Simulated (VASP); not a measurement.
# LiTi8O16 (a cell with a defect) in VASP: single point with r2SCAN

Aim: the single point of LiTi8O16 (a cell with a defect) with r2SCAN.

Program: VASP 6.6.1. These are calculated values, not measurements. Logs are shortened: lines on timing, memory, paths and dates and some standing lists are left out, and cuts for length are marked.

## 1. The cell of the first run

The cell holds a defect, 25 atoms: a = 6.500 Å, b = 6.500 Å, c = 7.486 Å, α = 115.73°, β = 115.73°, γ = 90.00°.

## 2. Single point, r2SCAN (with an interstitial atom, then relaxed in part)

Input file POSCAR:

```
LiTi8O16
1.0
    4.5964476744     -4.5964476744      0.0000000000
   -4.5964476744     -4.5964476744      0.0000000000
    0.0000000000      4.5964476744     -5.9081091050
Ti O Li
8 16 1
Direct
    0.4980606527      0.0339454157      0.0114587100
    0.2748576371      0.7425591814      0.5067017723
    0.0149149878      0.4766523391      0.0114612040
    0.7333459552      0.2632916986      0.5066956143
    0.1121317409      0.1005472458      0.2437072898
    0.8970189710      0.8764345741      0.7385046329
    0.6330864318      0.6422961131      0.2436995627
    0.3429793378      0.3612227621      0.7384967843
    0.6220577174      0.9311896173      0.2436729977
    0.3774888551      0.6778021074      0.7523054273
    0.1328345302      0.4264203261      0.2567793759
    0.8796767164      0.1776736039      0.7464843316
    0.8018864542      1.0013332127     -0.0027264330
    0.5622936461      0.7550385386      0.5040224415
    0.3066895933      0.4963615710      0.0022847725
    0.0462249160      0.2443773271      0.4934178514
    0.4432163423      0.2481253271      0.5040122111
    0.1970892698      1.0050823701      1.0022815367
    0.9486899834      0.7481915019      0.4934155042
    0.6968853270      0.4950849750      0.9972754962
    0.6254333333      0.3295035528      0.2567721576
    0.3683070979      0.0679586769      0.7464867818
    0.1231018494      0.8116361142      0.2436766510
    0.8763247087      0.5736400985      0.7523001912
    0.6914480861      0.6902527212      0.8813687268
```

Input file INCAR.step1:

```
  PREC = Accurate
  ENCUT = 520
  ISMEAR = 0
  SIGMA = 0.02
  LREAL = Auto
  LASPH = True
  NELM = 80
  NELECT = 194.0
  NBANDS = 116
  GGA = PE
  ALGO = Normal
  EDIFF = 1E-4
  LWAVE = True
  LCHARG = False
```

Input file INCAR.step2:

```
  PREC = Accurate
  ENCUT = 520
  EDIFF = 1E-6
  ISMEAR = 0
  SIGMA = 0.02
  LREAL = Auto
  LASPH = True
  NELM = 80
  ALGO = Normal
  ISIF = 2
  LWAVE = False
  LCHARG = False
  METAGGA = R2SCAN
  LMIXTAU = True
  NELECT = 194.0
  NBANDS = 116
  ISTART = 1
```

Input file KPOINTS:

```
regular mesh
0
Gamma
  2 2 2
```

Potentials or basis: VASP PAW PBE potentials, release 64 (Ti_sv, O, Li_sv).

Run with:

```sh
$ cat potpaw_PBE.64/Ti_sv/POTCAR potpaw_PBE.64/O/POTCAR potpaw_PBE.64/Li_sv/POTCAR > POTCAR
$ cp INCAR.step1 INCAR
$ mpirun -np 1 vasp_std > vasp.out
$ cp INCAR.step2 INCAR
$ mpirun -np 1 vasp_std > vasp.out
```

OUTCAR:

```text
PREC = Accurate
   ENCUT = 520
   EDIFF = 1E-6
   ISMEAR = 0
   LREAL = Auto
   LASPH = True
   NELM = 80
   ISIF = 2
   METAGGA = R2SCAN
   NELECT = 194.0
   ISTART = 1

 ion  position               nearest neighbor table
   1  0.498  0.034  0.011-  21 1.83  22 1.90  18 1.93   9 1.98  13 2.03  10 2.13  25 2.59
   2  0.275  0.743  0.507-  14 1.88  10 1.90  11 1.93  22 1.95  23 2.03  19 2.08
   3  0.015  0.477  0.011-  11 1.83  12 1.90  15 1.93  23 1.98  20 2.03  24 2.13  25 2.59
   4  0.733  0.263  0.507-  17 1.88  24 1.90  21 1.93  12 1.95   9 2.03  16 2.08
   5  0.112  0.101  0.244-  23 1.88  13 1.90  16 1.93  18 1.96  17 2.02  11 2.08
   6  0.897  0.876  0.739-  19 1.84  18 1.90  12 1.94  14 1.98  24 2.02  13 2.11  25 2.60
   7  0.633  0.642  0.244-   9 1.88  20 1.90  19 1.93  15 1.96  14 2.02  21 2.08
   8  0.343  0.361  0.738-  16 1.84  15 1.90  22 1.94  17 1.98  10 2.02  20 2.11  25 2.60
   9  0.622  0.931  0.244-   7 1.88   1 1.98   4 2.03
  10  0.377  0.678  0.752-  25 1.82   2 1.90   8 2.02   1 2.13
  11  0.133  0.426  0.257-   3 1.83   2 1.93   5 2.08
  12  0.880  0.178  0.746-   3 1.90   6 1.94   4 1.95
  13  0.802  0.001  0.997-  25 1.81   5 1.90   1 2.03   6 2.11
  14  0.562  0.755  0.504-   2 1.88   6 1.98   7 2.02
  15  0.307  0.496  0.002-   8 1.90   3 1.93   7 1.96
  16  0.046  0.244  0.493-   8 1.84   5 1.93   4 2.08
  17  0.443  0.248  0.504-   4 1.88   8 1.98   5 2.02
  18  0.197  0.005  0.002-   6 1.90   1 1.93   5 1.96
  19  0.949  0.748  0.493-   6 1.84   7 1.93   2 2.08
  20  0.697  0.495  0.997-  25 1.81   7 1.90   3 2.03   8 2.11
  21  0.625  0.330  0.257-   1 1.83   4 1.93   7 2.08
  22  0.368  0.068  0.746-   1 1.90   8 1.94   2 1.95
  23  0.123  0.812  0.244-   5 1.88   3 1.98   2 2.03
  24  0.876  0.574  0.752-  25 1.82   4 1.90   6 2.02   3 2.13
  25  0.691  0.690  0.881-  13 1.81  20 1.81  24 1.82  10 1.82   3 2.59   1 2.59   6 2.60   8 2.60

  LATTYP: Found a body centered tetragonal cell.
 ALAT       =     6.5003586399
 C/A-ratio  =     1.8177794280

  Lattice vectors:

 A1 = (   4.5964476744,   0.0000000000,   5.9081091050)
 A2 = (  -4.5964476744,   0.0000000000,   5.9081091050)
 A3 = (   0.0000000000,  -4.5964476744,  -5.9081091050)

Analysis of symmetry for initial positions (statically):
=====================================================================
 Subroutine PRICEL returns:
 Original cell was already a primitive cell.

 Routine SETGRP: Setting up the symmetry group for a
 body centered tetragonal supercell.

 Subroutine GETGRP returns: Found  1 space group operations
 (whereof  1 operations were pure point group operations)
 out of a pool of 16 trial point group operations.

The static configuration has the point symmetry C_1 .

Analysis of symmetry for dynamics (positions and initial velocities):
=====================================================================
 Subroutine PRICEL returns:
 Original cell was already a primitive cell.

 Routine SETGRP: Setting up the symmetry group for a
 body centered tetragonal supercell.

 Subroutine GETGRP returns: Found  1 space group operations
 (whereof  1 operations were pure point group operations)
 out of a pool of 16 trial point group operations.

The dynamic configuration has the point symmetry C_1 .

 Subroutine INISYM returns: Found  1 space group operations
 (whereof  1 operations are pure point group operations),
 and found     1 'primitive' translations

----------------------------------------------------------------------------------------

                                     Primitive cell

  volume of cell :     249.6452

  direct lattice vectors                    reciprocal lattice vectors
     4.596447674 -4.596447674  0.000000000     0.108779657 -0.108779657 -0.084629446
    -4.596447674 -4.596447674  0.000000000    -0.108779657 -0.108779657 -0.084629446
     0.000000000  4.596447674 -5.908109105     0.000000000  0.000000000 -0.169258892

  length of vectors
     6.500358640  6.500358640  7.485524993     0.175579528  0.175579528  0.169258892

  position of ions in fractional coordinates (direct lattice)
     0.498060653  0.033945416  0.011458710
     0.274857637  0.742559181  0.506701772
     0.014914988  0.476652339  0.011461204
     0.733345955  0.263291699  0.506695614
     0.112131741  0.100547246  0.243707290
     0.897018971  0.876434574  0.738504633
[... 17 lines left out ...]
     0.876324709  0.573640099  0.752300191
     0.691448086  0.690252721  0.881368727

  ion indices of the primitive-cell ions
   primitive index   ion index
                 1           1
                 2           2
                 3           3
                 4           4
                 5           5
                 6           6
[... 17 lines left out ...]
                24          24
                25          25

----------------------------------------------------------------------------------------

 KPOINTS: regular mesh

Automatic generation of k-mesh.
 Grid dimensions read from file:
 generate k-points for:    2    2    2

 Generating k-lattice:

  Cartesian coordinates                     Fractional coordinates (reciprocal lattice)
     0.054389828 -0.054389828 -0.042314723     0.500000000  0.000000000 -0.000000000
    -0.054389828 -0.054389828 -0.042314723     0.000000000  0.500000000 -0.000000000
     0.000000000  0.000000000 -0.084629446     0.000000000  0.000000000  0.500000000

  Length of vectors
     0.087789764  0.087789764  0.084629446

  Shift w.r.t. Gamma in fractional coordinates (k-lattice)
     0.000000000  0.000000000  0.000000000

 Subroutine IBZKPT returns following result:
 ===========================================

 Found      8 irreducible k-points:

 Following reciprocal coordinates:
            Coordinates               Weight
  0.000000  0.000000  0.000000      1.000000
  0.500000  0.000000  0.000000      1.000000
  0.000000  0.500000  0.500000      1.000000
  0.500000  0.000000  0.500000      1.000000
  0.000000  0.500000  0.000000      1.000000
  0.500000  0.500000  0.000000      1.000000
  0.500000  0.500000  0.500000      1.000000
  0.000000  0.000000  0.500000      1.000000
   k-points           NKPTS =      8   k-points in BZ     NKDIM =      8   number of bands    NBANDS=    116
   number of dos      NEDOS =    301   number of ions     NIONS =     25
   total plane-waves  NPLWV = 129024
   dimension x,y,z NGX =    48 NGY =   48 NGZ =   56
   dimension x,y,z NGXF=    96 NGYF=   96 NGZF=  112
   ions per type =               8  16   1
   NGX,Y,Z   is equivalent  to a cutoff of  12.28, 12.28, 12.44 a.u.
   NGXF,Y,Z  is equivalent  to a cutoff of  24.55, 24.55, 24.87 a.u.
 SYSTEM =  unknown system
   PREC   = accura    normal or accurate (medium, high low for compatibility)
   ISTART =      1    job   : 0-new  1-cont  2-samecut
   ICHARG =      0    charge: 1-file 2-atom 10-const
   ISPIN  =      1    spin polarized calculation?
   LNONCOLLINEAR =      F non collinear calculations
   LSORBIT =      F    spin-orbit coupling
   LASPH  =      T    aspherical Exc in radial PAW
   ENCUT  =  520.0 eV  38.22 Ry    6.18 a.u.  12.09 12.09 13.92*2*pi/ulx,y,z
   NELM   =     80;   NELMIN=  2; NELMDL=  0     # of ELM steps
   EDIFF  = 0.1E-05   stopping-criterion for ELM
   LREAL  =      T    real-space projection
   EDIFFG = 0.1E-04   stopping-criterion for IOM
   NSW    =      0    number of steps for IOM
   IBRION =     -1    ionic relax: 0-MD 1-quasi-New 2-CG
   NFREE  =      0    steps in history (QN), initial steepest desc. (CG)
   ISIF   =      2    stress and relaxation
   ISYM   =      2    0-nonsym 1-usesym 2-fastsym
   POTIM  = 0.5000    time-step for ionic-motion
   TEBEG  =    0.0;   TEEND  =   0.0 temperature during run
   PSTRESS=    0.0 pullay stress
   NELECT =     194.0000    total number of electrons
   NUPDOWN=      -1.0000    fix difference up-down
   EMIN   =  10.00;   EMAX   =-10.00  energy-range for DOS
   EFERMI =   0.00;   METHOD = LEGACY
   ISMEAR =     0;   SIGMA  =   0.02  broadening in eV -4-tet -1-fermi 0-gaus
   EFERMI_NEDOS =   21; number of points for ismear=-14 and -15
   IALGO  =     38    algorithm
   IMIX   =      4    mixing-type and parameters
     AMIX     =   0.40;   BMIX     =  1.00
     AMIX_MAG =   1.60;   BMIX_MAG =  1.00
  volume/ion in A,a.u.               =       9.99        67.39
  Fermi-wavevector in a.u.,A,eV,Ry     =   1.505108  2.844242 30.821963  2.265350
  Thomas-Fermi vector in A             =   2.616000
   LORBIT       =      0    0 simple, 1 ext, 2 COOP (PROOUT), +10 PAW based schemes
   METAGGA = R2SCAN    functional components
   LHFCALC =     F    Hartree Fock is set to
   AEXX    =    0.0000 exact exchange contribution
   IVDW    =     0    specifies the selected vdW correction
   LEPSILON=     F    determine dielectric tensor
   LRPA    =     F    only Hartree local field effects (RPA)
 non-spin polarized calculation
 Gauss-broadening in eV      SIGMA  =   0.02
  energy-cutoff  :      520.00
  volume of cell :      249.65
 maximum number of plane-waves:      6754
   NGX = 25   NGY = 25   NGZ = 27

 number of electron     194.0000011 magnetization

 Free energy of the ion-electron system (eV)
  ---------------------------------------------------
  ext. energy  EPLUGINS =         0.00000000
  ---------------------------------------------------
  free energy    TOTEN  =      -289.80027621 eV

  energy without entropy =     -289.80027621  energy(sigma->0) =     -289.80027621

 E-fermi :   4.7796     XC(G=0): -12.2200

 val. band max:        4.6707019022   @ k =   0.0000   0.0000   0.0000
 cond. band min:       7.1013683703   @ k =   0.0000   0.0000   0.0000
 fundamental gap:      2.4306664681
 Fermi energy:         4.7795931322

 k-point     1 :       0.0000    0.0000    0.0000
  band No.  band energies     occupation
      1     -54.2896      2.00000
      2     -54.2744      2.00000
      3     -54.2731      2.00000
      4     -54.2684      2.00000
      5     -54.2428      2.00000
      6     -54.2337      2.00000
[... 101 lines left out ...]
    108       8.1001      0.00000
    109       8.1218      0.00000

 k-point     2 :       0.5000    0.0000    0.0000
  band No.  band energies     occupation
      1     -54.2813      2.00000
      2     -54.2807      2.00000
      3     -54.2732      2.00000
      4     -54.2725      2.00000
      5     -54.2376      2.00000
      6     -54.2366      2.00000
[... 664 lines left out ...]
 k-point     8 :       0.0000    0.0000    0.5000
  band No.  band energies     occupation
      1     -54.2826      2.00000
      2     -54.2793      2.00000
      3     -54.2778      2.00000
      4     -54.2666      2.00000
      5     -54.2449      2.00000
      6     -54.2318      2.00000
[... 101 lines left out ...]
    108       8.0805      0.00000
    109       8.1034      0.00000
 [bands above 109 left out]

------------------------ aborting loop because EDIFF is reached ----------------------------------------

  FORCE on cell =-STRESS in cart. coord.  units (eV):
  Direction    XX          YY          ZZ          XY          YZ          ZX
  --------------------------------------------------------------------------------------
  -------------------------------------------------------------------------------------
  Total       -2.0118196     -1.4805833     -1.6530451      0.2005362     -0.0054665     -0.0000220
  in kB      -12.9114934     -9.5021148    -10.6089435      1.2870052     -0.0350827     -0.0001413
  external PRESSURE =     -11.0075172 kB  Pullay stress =       0.0000000 kB

 VOLUME and BASIS-vectors are now :
 -----------------------------------------------------------------------------
  energy-cutoff  :      520.00
  volume of cell :      249.65
      direct lattice vectors                 reciprocal lattice vectors
     4.596447674 -4.596447674  0.000000000     0.108779657 -0.108779657 -0.084629446
    -4.596447674 -4.596447674  0.000000000    -0.108779657 -0.108779657 -0.084629446
     0.000000000  4.596447674 -5.908109105     0.000000000  0.000000000 -0.169258892

 POSITION                                       TOTAL-FORCE (eV/Angst)
 -----------------------------------------------------------------------------------
      2.13328     -2.39267     -0.06770         0.083723      0.052303      0.074832
     -2.14977     -2.34747     -2.99365        -0.106469      0.031235      0.039627
     -2.12235     -2.20678     -0.06771        -0.076856     -0.052459      0.070135
      2.16058     -2.25199     -2.99361         0.106750     -0.042927      0.038793
      0.05325      0.14262     -1.43985        -0.037303     -0.104326     -0.023549
      0.09462     -4.75709     -4.36317        -0.049458      0.072215     -0.064805
[... 17 lines left out ...]
      1.39127     -3.20678     -4.44467         0.011395     -0.026826     -0.035895
      0.00549     -2.29975     -5.20722        -0.027229     -0.009296     -0.026106
 -----------------------------------------------------------------------------------
    total drift:                               -0.031833     -0.014473     -0.040923

  FREE ENERGIE OF THE ION-ELECTRON SYSTEM (eV)
  ---------------------------------------------------
  free  energy   TOTEN  =      -289.8002762111 eV

  energy  without entropy=     -289.8002762111  energy(sigma->0) =     -289.80027621
```

It took 13 min on 1 thread of Intel Xeon 6975P-C (Granite Rapids), shared host; peak memory 0.46 GiB.

Results:

- Free energy: -289.8003 eV
- Largest force: 0.141 eV/Å

Forces in eV/Å, atoms in the order of the input:
```
Ti   0.084  0.052  0.075
Ti  -0.106  0.031  0.040
Ti  -0.077 -0.052  0.070
Ti   0.107 -0.043  0.039
Ti  -0.037 -0.104 -0.024
Ti  -0.049  0.072 -0.065
Ti   0.039  0.112 -0.028
Ti   0.056 -0.066 -0.071
O   -0.039 -0.044 -0.018
O   -0.011  0.031 -0.035
O    0.098  0.085 -0.056
O    0.025  0.013  0.028
O   -0.040 -0.020  0.032
O    0.042 -0.034  0.017
O   -0.010  0.022 -0.032
O   -0.084  0.094  0.056
O   -0.038  0.037  0.016
O    0.011 -0.021 -0.028
O    0.084 -0.093  0.057
O    0.039  0.018  0.035
O   -0.092 -0.082 -0.057
O   -0.022 -0.013  0.028
O    0.038  0.041 -0.016
O    0.011 -0.027 -0.036
Li  -0.027 -0.009 -0.026
```

Levels at points of the mesh, in eV from the Fermi level:
```tsv
k point	band 95	band 96	band 97	band 98	band 99	band 100
(0.00, 0.00, 0.00)	-0.71	-0.70	-0.11	2.32	2.68	2.84
(0.50, 0.00, 0.00)	-0.98	-0.77	-0.69	2.42	2.57	2.72
(0.00, 0.50, 0.50)	-0.97	-0.78	-0.68	2.42	2.58	2.71
(0.50, 0.00, 0.50)	-0.98	-0.77	-0.69	2.42	2.57	2.72
(0.00, 0.50, 0.00)	-0.97	-0.78	-0.68	2.42	2.58	2.71
(0.50, 0.50, 0.00)	-0.92	-0.82	-0.82	2.40	2.43	2.85
(0.50, 0.50, 0.50)	-0.92	-0.83	-0.83	2.39	2.42	2.86
(0.00, 0.00, 0.50)	-0.80	-0.74	-0.55	2.42	2.44	2.73
```

Caveat: the k points lie up to 0.55 Å⁻¹ apart; the cell carries a net charge on a neutralising background, which shifts energy and pressure; the cell differs from its parent crystal (with an interstitial atom, then relaxed in part); the cell is charged against a uniform background, so pressure and absolute levels hang on convention; the cutoff is under 1.25 times the usual one of these potentials, so pressure, stress and relaxed cells hold a basis-set (Pulay) error; the PAW data sets were made with another functional, which shifts forces and pressure a little.
